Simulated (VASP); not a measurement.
# RbBi2 (Fd-3m) in VASP: further runs

One crystal, RbBi2, is run at these levels: PBEsol; tasks: single point.

All numbers are computed with VASP 6.6.1; they aren't measurements. Logs are shortened: lines on timing, memory, paths and dates and some standing lists are left out, and cuts for length are marked.

## (1) The structure

Symmetry: Fd-3m, No. 227, cubic system. Conventional cell: a = 9.666 Å, b = 9.666 Å, c = 9.666 Å, α = 90.00°, β = 90.00°, γ = 90.00°. Rb (site symmetry -43m) has 12 Bi at 4.01 Å and 4 Rb at 4.19 Å as nearest neighbours. Bi (site symmetry -3m) has 6 Bi at 3.42 Å as nearest neighbours.

The cell is a database's computed one.

## (2) Single point, PBEsol

File INCAR:

```
SYSTEM = RbBi2
  PREC = Accurate
  ENCUT = 520
  EDIFF = 1E-7
  ISMEAR = 1
  SIGMA = 0.1
  LREAL = .False.
  LASPH = .True.
  NELM = 100
  ALGO = Normal
  ISIF = 2
  LWAVE = .False.
  LCHARG = .False.
  GGA = PS
  NBANDS = 48
```

File KPOINTS:

```
Automatic mesh
0
Gamma
  5 5 5
  0 0 0
```

File POSCAR:

```
RbBi2
1.0
    0.0000000000      4.8331922379      4.8331922379
    4.8331922379      0.0000000000      4.8331922379
    4.8331922379      4.8331922379      0.0000000000
Rb Bi
2 4
Direct
    0.5000000000      0.5000000000      0.5000000000
    0.7500000000      0.7500000000      0.7500000000
    0.6250000000      0.1250000000      0.1250000000
    0.1250000000      0.1250000000      0.1250000000
    0.1250000000      0.1250000000      0.6250000000
    0.1250000000      0.6250000000      0.1250000000
```

Potentials or basis: VASP PAW PBE potentials, release 64 (Rb_sv, Bi_d).

Run with:

```bash
cat potpaw_PBE.64/Rb_sv/POTCAR potpaw_PBE.64/Bi_d/POTCAR > POTCAR
mpirun -np 1 vasp_std > vasp.out
```

OUTCAR:

```text
SYSTEM = RbBi2
   PREC = Accurate
   ENCUT = 520
   EDIFF = 1E-7
   ISMEAR = 1
   LREAL = .False.
   LASPH = .True.
   NELM = 100
   ISIF = 2
   GGA = PS

 ion  position               nearest neighbor table
   1  0.500  0.500  0.500-   4 4.01   5 4.01   6 4.01   3 4.01   4 4.01   5 4.01   3 4.01   4 4.01
                             6 4.01   3 4.01   5 4.01   6 4.01   2 4.19   2 4.19   2 4.19   2 4.19
   2  0.750  0.750  0.750-   3 4.01   5 4.01   6 4.01   3 4.01   4 4.01   6 4.01   3 4.01   4 4.01
                             5 4.01   4 4.01   5 4.01   6 4.01   1 4.19   1 4.19   1 4.19   1 4.19
   3  0.625  0.125  0.125-   4 3.42   5 3.42   6 3.42   4 3.42   5 3.42   6 3.42   2 4.01   1 4.01
                             1 4.01   2 4.01   2 4.01   1 4.01
   4  0.125  0.125  0.125-   3 3.42   5 3.42   6 3.42   5 3.42   6 3.42   3 3.42   1 4.01   2 4.01
                             1 4.01   2 4.01   1 4.01   2 4.01
   5  0.125  0.125  0.625-   4 3.42   3 3.42   4 3.42   6 3.42   6 3.42   3 3.42   1 4.01   2 4.01
                             1 4.01   2 4.01   1 4.01   2 4.01
   6  0.125  0.625  0.125-   4 3.42   5 3.42   3 3.42   4 3.42   5 3.42   3 3.42   2 4.01   1 4.01
                             2 4.01   2 4.01   1 4.01   1 4.01

  LATTYP: Found a face centered cubic cell.
 ALAT       =     9.6663844758

  Lattice vectors:

 A1 = (   0.0000000000,   4.8331922379,   4.8331922379)
 A2 = (   4.8331922379,   0.0000000000,   4.8331922379)
 A3 = (   4.8331922379,   4.8331922379,   0.0000000000)

Analysis of symmetry for initial positions (statically):
=====================================================================
 Subroutine PRICEL returns:
 Original cell was already a primitive cell.

 Routine SETGRP: Setting up the symmetry group for a
 face centered cubic supercell.

 Subroutine GETGRP returns: Found 48 space group operations
 (whereof 24 operations were pure point group operations)
 out of a pool of 48 trial point group operations.

The static configuration has the point symmetry T_d .
 The point group associated with its full space group is O_h .

Analysis of symmetry for dynamics (positions and initial velocities):
=====================================================================
 Subroutine PRICEL returns:
 Original cell was already a primitive cell.

 Routine SETGRP: Setting up the symmetry group for a
 face centered cubic supercell.

 Subroutine GETGRP returns: Found 48 space group operations
 (whereof 24 operations were pure point group operations)
 out of a pool of 48 trial point group operations.

The dynamic configuration has the point symmetry T_d .
 The point group associated with its full space group is O_h .

 Subroutine INISYM returns: Found 48 space group operations
 (whereof 24 operations are pure point group operations),
 and found     1 'primitive' translations

----------------------------------------------------------------------------------------

                                     Primitive cell

  volume of cell :     225.8043

  direct lattice vectors                    reciprocal lattice vectors
     0.000000000  4.833192238  4.833192238    -0.103451296  0.103451296  0.103451296
     4.833192238  0.000000000  4.833192238     0.103451296 -0.103451296  0.103451296
     4.833192238  4.833192238  0.000000000     0.103451296  0.103451296 -0.103451296

  length of vectors
     6.835166012  6.835166012  6.835166012     0.179182900  0.179182900  0.179182900

  position of ions in fractional coordinates (direct lattice)
     0.500000000  0.500000000  0.500000000
     0.750000000  0.750000000  0.750000000
     0.625000000  0.125000000  0.125000000
     0.125000000  0.125000000  0.125000000
     0.125000000  0.125000000  0.625000000
     0.125000000  0.625000000  0.125000000

  ion indices of the primitive-cell ions
   primitive index   ion index
                 1           1
                 2           2
                 3           3
                 4           4
                 5           5
                 6           6

----------------------------------------------------------------------------------------

 KPOINTS: Automatic mesh

Automatic generation of k-mesh.
 Grid dimensions read from file:
 generate k-points for:    5    5    5

 Generating k-lattice:

  Cartesian coordinates                     Fractional coordinates (reciprocal lattice)
    -0.020690259  0.020690259  0.020690259     0.200000000  0.000000000  0.000000000
     0.020690259 -0.020690259  0.020690259     0.000000000  0.200000000  0.000000000
     0.020690259  0.020690259 -0.020690259     0.000000000  0.000000000  0.200000000

  Length of vectors
     0.035836580  0.035836580  0.035836580

  Shift w.r.t. Gamma in fractional coordinates (k-lattice)
     0.000000000  0.000000000  0.000000000

 Subroutine IBZKPT returns following result:
 ===========================================

 Found     10 irreducible k-points:

 Following reciprocal coordinates:
            Coordinates               Weight
  0.000000  0.000000  0.000000      1.000000
  0.200000  0.000000  0.000000      8.000000
  0.400000  0.000000  0.000000      8.000000
  0.200000  0.200000  0.000000      6.000000
  0.400000  0.200000  0.000000     24.000000
 -0.400000  0.200000  0.000000     24.000000
 -0.200000  0.200000  0.000000     12.000000
  0.400000  0.400000  0.000000      6.000000
 -0.400000  0.400000  0.000000     12.000000
 -0.400000  0.400000  0.200000     24.000000
   k-points           NKPTS =     10   k-points in BZ     NKDIM =     10   number of bands    NBANDS=     48
   number of dos      NEDOS =    301   number of ions     NIONS =      6
   total plane-waves  NPLWV = 157464
   dimension x,y,z NGX =    54 NGY =   54 NGZ =   54
   dimension x,y,z NGXF=   108 NGYF=  108 NGZF=  108
   ions per type =               2   4
   NGX,Y,Z   is equivalent  to a cutoff of  13.13, 13.13, 13.13 a.u.
   NGXF,Y,Z  is equivalent  to a cutoff of  26.27, 26.27, 26.27 a.u.
 SYSTEM =  RbBi2
   PREC   = accura    normal or accurate (medium, high low for compatibility)
   ISTART =      0    job   : 0-new  1-cont  2-samecut
   ICHARG =      2    charge: 1-file 2-atom 10-const
   ISPIN  =      1    spin polarized calculation?
   LNONCOLLINEAR =      F non collinear calculations
   LSORBIT =      F    spin-orbit coupling
   LASPH  =      T    aspherical Exc in radial PAW
   ENCUT  =  520.0 eV  38.22 Ry    6.18 a.u.  12.71 12.71 12.71*2*pi/ulx,y,z
   NELM   =    100;   NELMIN=  2; NELMDL= -5     # of ELM steps
   EDIFF  = 0.1E-06   stopping-criterion for ELM
   LREAL  =      F    real-space projection
   EDIFFG = 0.1E-05   stopping-criterion for IOM
   NSW    =      0    number of steps for IOM
   IBRION =     -1    ionic relax: 0-MD 1-quasi-New 2-CG
   NFREE  =      0    steps in history (QN), initial steepest desc. (CG)
   ISIF   =      2    stress and relaxation
   ISYM   =      2    0-nonsym 1-usesym 2-fastsym
   POTIM  = 0.5000    time-step for ionic-motion
   TEBEG  =    0.0;   TEEND  =   0.0 temperature during run
   PSTRESS=    0.0 pullay stress
   NELECT =      78.0000    total number of electrons
   NUPDOWN=      -1.0000    fix difference up-down
   EMIN   =  10.00;   EMAX   =-10.00  energy-range for DOS
   EFERMI =   0.00;   METHOD = LEGACY
   ISMEAR =     1;   SIGMA  =   0.10  broadening in eV -4-tet -1-fermi 0-gaus
   EFERMI_NEDOS =   21; number of points for ismear=-14 and -15
   IALGO  =     38    algorithm
   IMIX   =      4    mixing-type and parameters
     AMIX     =   0.40;   BMIX     =  1.00
     AMIX_MAG =   1.60;   BMIX_MAG =  1.00
  volume/ion in A,a.u.               =      37.63       253.97
  Fermi-wavevector in a.u.,A,eV,Ry     =   1.148671  2.170673 17.952138  1.319445
  Thomas-Fermi vector in A             =   2.285345
   LORBIT       =      0    0 simple, 1 ext, 2 COOP (PROOUT), +10 PAW based schemes
   GGA     = PS    functional components
   LHFCALC =     F    Hartree Fock is set to
   AEXX    =    0.0000 exact exchange contribution
   IVDW    =     0    specifies the selected vdW correction
   LEPSILON=     F    determine dielectric tensor
   LRPA    =     F    only Hartree local field effects (RPA)
 non-spin polarized calculation
 Methfessel and Paxton  Order N= 1 SIGMA  =   0.10
  energy-cutoff  :      520.00
  volume of cell :      225.80
 maximum number of plane-waves:      6113
 NGX is ok and might be reduce to    54
   NGX = 25   NGY = 25   NGZ = 25

 number of electron      78.0000008 magnetization

 Free energy of the ion-electron system (eV)
  ---------------------------------------------------
  ext. energy  EPLUGINS =         0.00000000
  ---------------------------------------------------
  free energy    TOTEN  =       -20.86992622 eV

  energy without entropy =      -20.85873780  energy(sigma->0) =      -20.86619675

 E-fermi :   4.4332     XC(G=0):  -8.9781

 val. band max:        4.4007707527   @ k =   0.4000   0.4000   0.0000
 cond. band min:       4.4419343902   @ k =  -0.4000   0.2000   0.0000
 fundamental gap:      0.0411636374
 Fermi energy:         4.4332125366

 k-point     1 :       0.0000    0.0000    0.0000
  band No.  band energies     occupation
      1     -23.1737      2.00000
      2     -23.1407      2.00000
      3     -18.3653      2.00000
      4     -18.3001      2.00000
      5     -18.3001      2.00000
      6     -18.3001      2.00000
[... 40 lines left out ...]
     47       8.1848      0.00000
     48       8.1848      0.00000

 k-point     2 :       0.2000    0.0000    0.0000
  band No.  band energies     occupation
      1     -23.1714      2.00000
      2     -23.1430      2.00000
      3     -18.3536      2.00000
      4     -18.2953      2.00000
      5     -18.2953      2.00000
      6     -18.2946      2.00000
[... 40 lines left out ...]
     47       8.0684      0.00000
     48       8.0684      0.00000

 k-point     3 :       0.4000    0.0000    0.0000
  band No.  band energies     occupation
      1     -23.1664      2.00000
      2     -23.1479      2.00000
      3     -18.3363      2.00000
      4     -18.2927      2.00000
      5     -18.2927      2.00000
      6     -18.2694      2.00000
[... 346 lines left out ...]
     47       8.1964      0.00000
     48       8.4904      0.00000

 k-point    10 :      -0.4000    0.4000    0.2000
  band No.  band energies     occupation
      1     -23.1612      2.00000
      2     -23.1530      2.00000
      3     -18.3064      2.00000
      4     -18.2867      2.00000
      5     -18.2809      2.00000
      6     -18.2508      2.00000
[... 40 lines left out ...]
     47       8.1648      0.00000
     48       8.6328      0.00000

------------------------ aborting loop because EDIFF is reached ----------------------------------------

  FORCE on cell =-STRESS in cart. coord.  units (eV):
  Direction    XX          YY          ZZ          XY          YZ          ZX
  --------------------------------------------------------------------------------------
  -------------------------------------------------------------------------------------
  Total       -1.4897589     -1.4897589     -1.4897589      0.0000000      0.0000000     -0.0000000
  in kB      -10.5704715    -10.5704715    -10.5704715      0.0000000      0.0000000     -0.0000000
  external PRESSURE =     -10.5704715 kB  Pullay stress =       0.0000000 kB

 VOLUME and BASIS-vectors are now :
 -----------------------------------------------------------------------------
  energy-cutoff  :      520.00
  volume of cell :      225.80
      direct lattice vectors                 reciprocal lattice vectors
     0.000000000  4.833192238  4.833192238    -0.103451296  0.103451296  0.103451296
     4.833192238  0.000000000  4.833192238     0.103451296 -0.103451296  0.103451296
     4.833192238  4.833192238  0.000000000     0.103451296  0.103451296 -0.103451296

 POSITION                                       TOTAL-FORCE (eV/Angst)
 -----------------------------------------------------------------------------------
      4.83319      4.83319      4.83319        -0.000000     -0.000000     -0.000000
      7.24979      7.24979      7.24979         0.000000      0.000000      0.000000
      1.20830      3.62489      3.62489         0.000000      0.000000      0.000000
      1.20830      1.20830      1.20830         0.000000      0.000000      0.000000
      3.62489      3.62489      1.20830         0.000000      0.000000      0.000000
      3.62489      1.20830      3.62489         0.000000      0.000000      0.000000
 -----------------------------------------------------------------------------------
    total drift:                                0.000000      0.000000      0.000000

  FREE ENERGIE OF THE ION-ELECTRON SYSTEM (eV)
  ---------------------------------------------------
  free  energy   TOTEN  =       -20.8699262190 eV

  energy  without entropy=      -20.8587378030  energy(sigma->0) =      -20.86619675
```

Run time: 84 s. Hardware: 1 thread of Intel Xeon 6975P-C (Granite Rapids), shared host; peak memory 0.41 GiB.

Results:

* Free energy: -20.8699 eV
* Pressure: -1.1 GPa
* Band gap on the k mesh: none (metal or under the smearing width)

Caveat: the PAW data sets were made with another functional, which shifts forces and pressure a little; spin-orbit coupling is left out, which moves the levels of the heavy elements.

## (3) Single point, PBEsol

This run uses another cell than the first one, of 38.37 Å³/atom, 1.020 times its volume.

File INCAR:

```
SYSTEM = RbBi2
ALGO     = Normal         ! electronic algorithm
EDIFF    = 1E-6           ! SCF threshold, eV
ENCUT    = 520            ! plane-wave cutoff, eV
GGA      = PS             ! functional
ISIF     = 2              ! what is computed and relaxed
ISMEAR   = 1              ! smearing method
LASPH    = .TRUE.         ! aspherical terms in the spheres
LCHARG   = .FALSE.        ! write CHGCAR
LREAL    = .FALSE.        ! projectors in reciprocal space
LWAVE    = .FALSE.        ! write WAVECAR
NBANDS   = 48             ! bands
NELM     = 80             ! most SCF steps
PREC     = Accurate       ! precision mode
SIGMA    = 0.1            ! smearing width, eV
```

File KPOINTS:

```
k-points
0
G
  5 5 5
  0 0 0
```

POSCAR: that of step 2 with these lines changed.

```diff
@@ -2,5 +2,5 @@
 1.0
-    0.0000000000      4.8331922379      4.8331922379
-    4.8331922379      0.0000000000      4.8331922379
-    4.8331922379      4.8331922379      0.0000000000
+    0.0000000000      4.8645774825      4.8645774825
+    4.8645774825      0.0000000000      4.8645774825
+    4.8645774825      4.8645774825      0.0000000000
 Rb Bi
```

Potentials or basis: VASP PAW PBE potentials, release 64 (Rb_sv, Bi_d).

Run with:

```bash
cat potpaw_PBE.64/Rb_sv/POTCAR potpaw_PBE.64/Bi_d/POTCAR > POTCAR
mpirun -np 1 vasp_std > vasp.out
```

Run time: 71 s. Hardware: 1 thread of Intel Xeon 6975P-C (Granite Rapids), shared host; peak memory 0.43 GiB.

Results (log left out):

- Free energy: -20.8352 eV
- Pressure: -1.5 GPa
- Band gap on the k mesh: none (metal or under the smearing width)

Levels at points of the mesh, in eV from the Fermi level:
```csv
k point,band 35,band 36,band 37,band 38,band 39,band 40,band 41,band 42,band 43,band 44
"(0.00, 0.00, 0.00)",-3.03,-3.03,-2.14,-2.14,0.98,2.61,2.61,2.61,3.39,3.39
```

Caveat: the PAW data sets were made with another functional, which shifts forces and pressure a little; spin-orbit coupling is left out, which moves the levels of the heavy elements.

## (4) Single point, PBEsol

This run uses another cell than the first one, of 39.11 Å³/atom, 1.039 times its volume.

File INCAR:

```
ALGO = Normal
EDIFF = 1E-6
ENCUT = 520
GGA = PS
ISIF = 2
ISMEAR = 1
LASPH = True
LCHARG = True
LELF = True
LREAL = False
LVHAR = True
LWAVE = False
NBANDS = 48
NELM = 60
PREC = Accurate
SIGMA = 0.1
```

File KPOINTS:

```
k-points
0
Gamma
  5 5 5
```

POSCAR: that of step 3 with these lines changed.

```diff
@@ -2,5 +2,5 @@
 1.0
-    0.0000000000      4.8645774825      4.8645774825
-    4.8645774825      0.0000000000      4.8645774825
-    4.8645774825      4.8645774825      0.0000000000
+    0.0000000000      4.8955628879      4.8955628879
+    4.8955628879      0.0000000000      4.8955628879
+    4.8955628879      4.8955628879      0.0000000000
 Rb Bi
```

Run with:

```bash
cat potpaw_PBE.64/Rb_sv/POTCAR potpaw_PBE.64/Bi_d/POTCAR > POTCAR
mpirun -np 1 vasp_std > vasp.out
```

Run time: 77 s. Hardware: 1 thread of Intel Xeon 6975P-C (Granite Rapids), shared host; peak memory 0.43 GiB.

Results (log left out):

```
Free energy            : -20.7873 eV
Pressure               : -2.0 GPa
Band gap on the k mesh : none (metal or under the smearing width)
```

Levels at points of the mesh, in eV from the Fermi level:
| k point | band 35 | band 36 | band 37 | band 38 | band 39 | band 40 | band 41 | band 42 | band 43 | band 44 |
| --- | --- | --- | --- | --- | --- | --- | --- | --- | --- | --- |
| (0.00, 0.00, 0.00) | -2.97 | -2.97 | -2.09 | -2.09 | 0.97 | 2.54 | 2.54 | 2.54 | 3.37 | 3.37 |

Caveat: the PAW data sets were made with another functional, which shifts forces and pressure a little; spin-orbit coupling is left out, which moves the levels of the heavy elements.

## (5) Overview

```tsv
cell	gap on the mesh (eV)	pressure (GPa)
Fd-3m, 37.63 Å³/atom	none	-1.1
Fd-3m, 38.37 Å³/atom	none	-1.5
Fd-3m, 39.11 Å³/atom	none	-2.0
```

Alike in all rows: task single point; level PBEsol; potentials or basis VASP PAW PBE potentials, release 64 (Rb_sv, Bi_d); no spin polarisation; k mesh 5 × 5 × 5; cutoff (eV) 520; smearing methfessel-paxton 0.1 eV.

Every run on the cell as given and a fine mesh finds a metal.

Caveats: the PAW data sets were made with another functional, which shifts forces and pressure a little; spin-orbit coupling is left out, which moves the levels of the heavy elements.

Absolute energies hang on the potentials; compare differences alone.
